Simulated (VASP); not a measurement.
H$_{3}$BrO in VASP 6.6.1, single-point calculation

INCAR

```
ISIF = 2
PREC = Accurate
NBANDS = 16
ISMEAR = -1
LASPH = .TRUE.
ENCUT = 800
EDIFF = 1E-7
GGA = PE
IBRION = -1
LCHARG = .FALSE.
NSW = 0
LREAL = .FALSE.
SIGMA = 0.02
NELM = 120
LWAVE = .FALSE.
```

KPOINTS

```
KPOINTS created by Atomic Simulation Environment
0
Gamma
6 6 6
0 0 0
```

POSCAR

```
H  Br O
 1.0000000000000000
     3.0499404624999999   -2.3919229099999999    0.1374264827000000
     3.0499404624999999    2.3919229099999999    0.1374264827000000
    -1.3443444389999999    0.0000000000000000    3.6379214658999999
 H   Br  O
   3   1   1
Cartesian
  1.4539540624397675 -0.0000000000000000  1.3221270001433276
  2.0386054584590050 -0.8198595562893626  2.6162191842742946
  2.0386054584590054  0.8198595562893626  2.6162191842742946
 -1.4392838429078987  0.0000000000000000  3.6679864717408122
  2.1783013007924001 -0.0000000000000000  2.0337036526669401
```

The recommended PBE PAW datasets give the neutral cell 16 valence electrons.

Command

```
mpirun -np 1 vasp_std
```

OSZICAR

```
N       E                     dE             d eps       ncg     rms          rms(c)
DAV:   1     0.790792343669E+02    0.79079E+02   -0.94512E+03  2176   0.124E+03
DAV:   2    -0.158250121280E+02   -0.94904E+02   -0.86582E+02  2960   0.214E+02
DAV:   3    -0.214100565966E+02   -0.55850E+01   -0.55655E+01  2760   0.505E+01
DAV:   4    -0.214449821447E+02   -0.34926E-01   -0.34923E-01  2792   0.464E+00
DAV:   5    -0.214452026100E+02   -0.22047E-03   -0.22046E-03  2864   0.344E-01    0.717E+00
DAV:   6    -0.204429446726E+02    0.10023E+01   -0.23000E+00  2496   0.133E+01    0.304E+00
DAV:   7    -0.204319348410E+02    0.11010E-01   -0.14899E-01  2656   0.295E+00    0.198E+00
DAV:   8    -0.204382542123E+02   -0.63194E-02   -0.32748E-02  2712   0.132E+00    0.347E-01
DAV:   9    -0.204389756579E+02   -0.72145E-03   -0.15097E-03  2872   0.428E-01    0.122E-01
DAV:  10    -0.204393593039E+02   -0.38365E-03   -0.49694E-04  2472   0.170E-01    0.323E-02
DAV:  11    -0.204393921488E+02   -0.32845E-04   -0.35952E-05  2920   0.559E-02    0.161E-02
DAV:  12    -0.204394058253E+02   -0.13677E-04   -0.21471E-05  2392   0.371E-02    0.406E-03
DAV:  13    -0.204394061603E+02   -0.33492E-06   -0.10879E-06  3048   0.962E-03    0.231E-03
DAV:  14    -0.204394061989E+02   -0.38653E-07   -0.12860E-07  2056   0.291E-03
   1 F= -.20439406E+02 E0= -.20439406E+02  d E =-.269617E-10
```

From OUTCAR

```
k-points           NKPTS =     68   k-points in BZ     NKDIM =     68   number of bands    NBANDS=     16

   NELECT =      16.0000    total number of electrons

   dimension x,y,z NGX =    36 NGY =   36 NGZ =   36
   dimension x,y,z NGXF=    72 NGYF=   72 NGZF=   72

  energy-cutoff  :      800.00
  volume of cell :       53.96
      direct lattice vectors                 reciprocal lattice vectors
     3.049940462 -2.391922910  0.137426483     0.161252634 -0.209036837  0.059588719
     3.049940462  2.391922910  0.137426483     0.161252634  0.209036837  0.059588719
    -1.344344439  0.000000000  3.637921466    -0.012182991  0.000000000  0.270380181

 k-points in reciprocal lattice and weights: KPOINTS created by Atomic Simulation Env
   0.00000000  0.00000000  0.00000000       0.005
   0.16666667 -0.00000000  0.00000000       0.019
   0.33333333  0.00000000  0.00000000       0.019
   0.50000000 -0.00000000  0.00000000       0.009
   0.16666667  0.16666667  0.00000000       0.009
   0.33333333  0.16666667  0.00000000       0.019
   0.50000000  0.16666667  0.00000000       0.019
  -0.33333333  0.16666667 -0.00000000       0.019
   ...

 E-fermi :   0.2982

 k-point     1 :       0.0000    0.0000    0.0000
  band No.  band energies     occupation
      1     -21.8869      2.00000
      2     -13.2303      2.00000
      3      -8.7766      2.00000
      4      -8.7765      2.00000
      5      -4.1075      2.00000
      6      -0.4648      2.00000
      7      -0.4647      2.00000
      8      -0.0767      2.00000
      9       4.7942      0.00000
     10       7.7183      0.00000
     11       7.7187      0.00000
     12       9.3482      0.00000
     13       9.3485      0.00000
     14      13.6005      0.00000
     15      13.9724      0.00000
     16      15.1796      0.00000

 k-point     2 :       0.1667   -0.0000    0.0000
  band No.  band energies     occupation
      1     -21.8715      2.00000
      2     -13.2818      2.00000
      3      -8.7552      2.00000
      4      -8.6564      2.00000
      5      -4.1391      2.00000
      6      -1.0559      2.00000
      7      -0.5715      2.00000
      8      -0.1976      2.00000
      9       5.5576      0.00000
     10       7.9566      0.00000
     11       8.2852      0.00000
     12       9.5037      0.00000
     13       9.5892      0.00000
     14      12.7316      0.00000
     15      13.7929      0.00000
     16      14.9279      0.00000

 k-point     3 :       0.3333    0.0000    0.0000
  band No.  band energies     occupation
      1     -21.8402      2.00000
      2     -13.3828      2.00000
      3      -8.7116      2.00000
      4      -8.3962      2.00000
      5      -4.2012      2.00000
      6      -2.0652      2.00000
      7      -0.7801      2.00000
      8      -0.3114      2.00000
      9       6.8258      0.00000
     10       8.6065      0.00000
     11       9.2386      0.00000
     12       9.9063      0.00000
     13      10.1597      0.00000
     14      12.1255      0.00000
     15      13.1745      0.00000
     16      13.5789      0.00000

 ...

  Total        1.9146418      2.8431491      2.6541144      0.0000000      0.0000000      0.4198820
  in kB       56.8465936     84.4144000     78.8018725      0.0000000      0.0000000     12.4664904
  external PRESSURE =      73.3542887 kB  Pullay stress =       0.0000000 kB

 POSITION                                       TOTAL-FORCE (eV/Angst)
 -----------------------------------------------------------------------------------
      1.45395      0.00000      1.32213        -0.282801     -0.000000     -0.318282
      2.03861     -0.81986      2.61622        -0.031764     -0.352053      0.237389
      2.03861      0.81986      2.61622        -0.031764      0.352053      0.237389
      6.00494      0.00000      0.30492         0.059840     -0.000000     -0.026966
      2.17830      0.00000      2.03370         0.286489     -0.000000     -0.129529
 -----------------------------------------------------------------------------------
    total drift:                                0.000118     -0.000000     -0.000239

  FREE ENERGIE OF THE ION-ELECTRON SYSTEM (eV)
  ---------------------------------------------------
  free  energy   TOTEN  =       -20.4394061989 eV

  energy  without entropy=      -20.4394061989  energy(sigma->0) =      -20.43940620
```

It converged. Results: gap between bands v and c on the k mesh 4.87 eV; least direct gap on the k mesh 4.87 eV; pressure 7.3 GPa; largest force 0.43 eV/Å. Band v is the last that the valence electrons fill when counted band by band, and c is the next.

On sound settings PBE gives a gap of 4.87 eV on its mesh and a pressure of 7.2 GPa for the intended cell.

The run took about 60 s on one core of a shared host (Intel Xeon Platinum 8488C) and held 0.28 GiB at most.
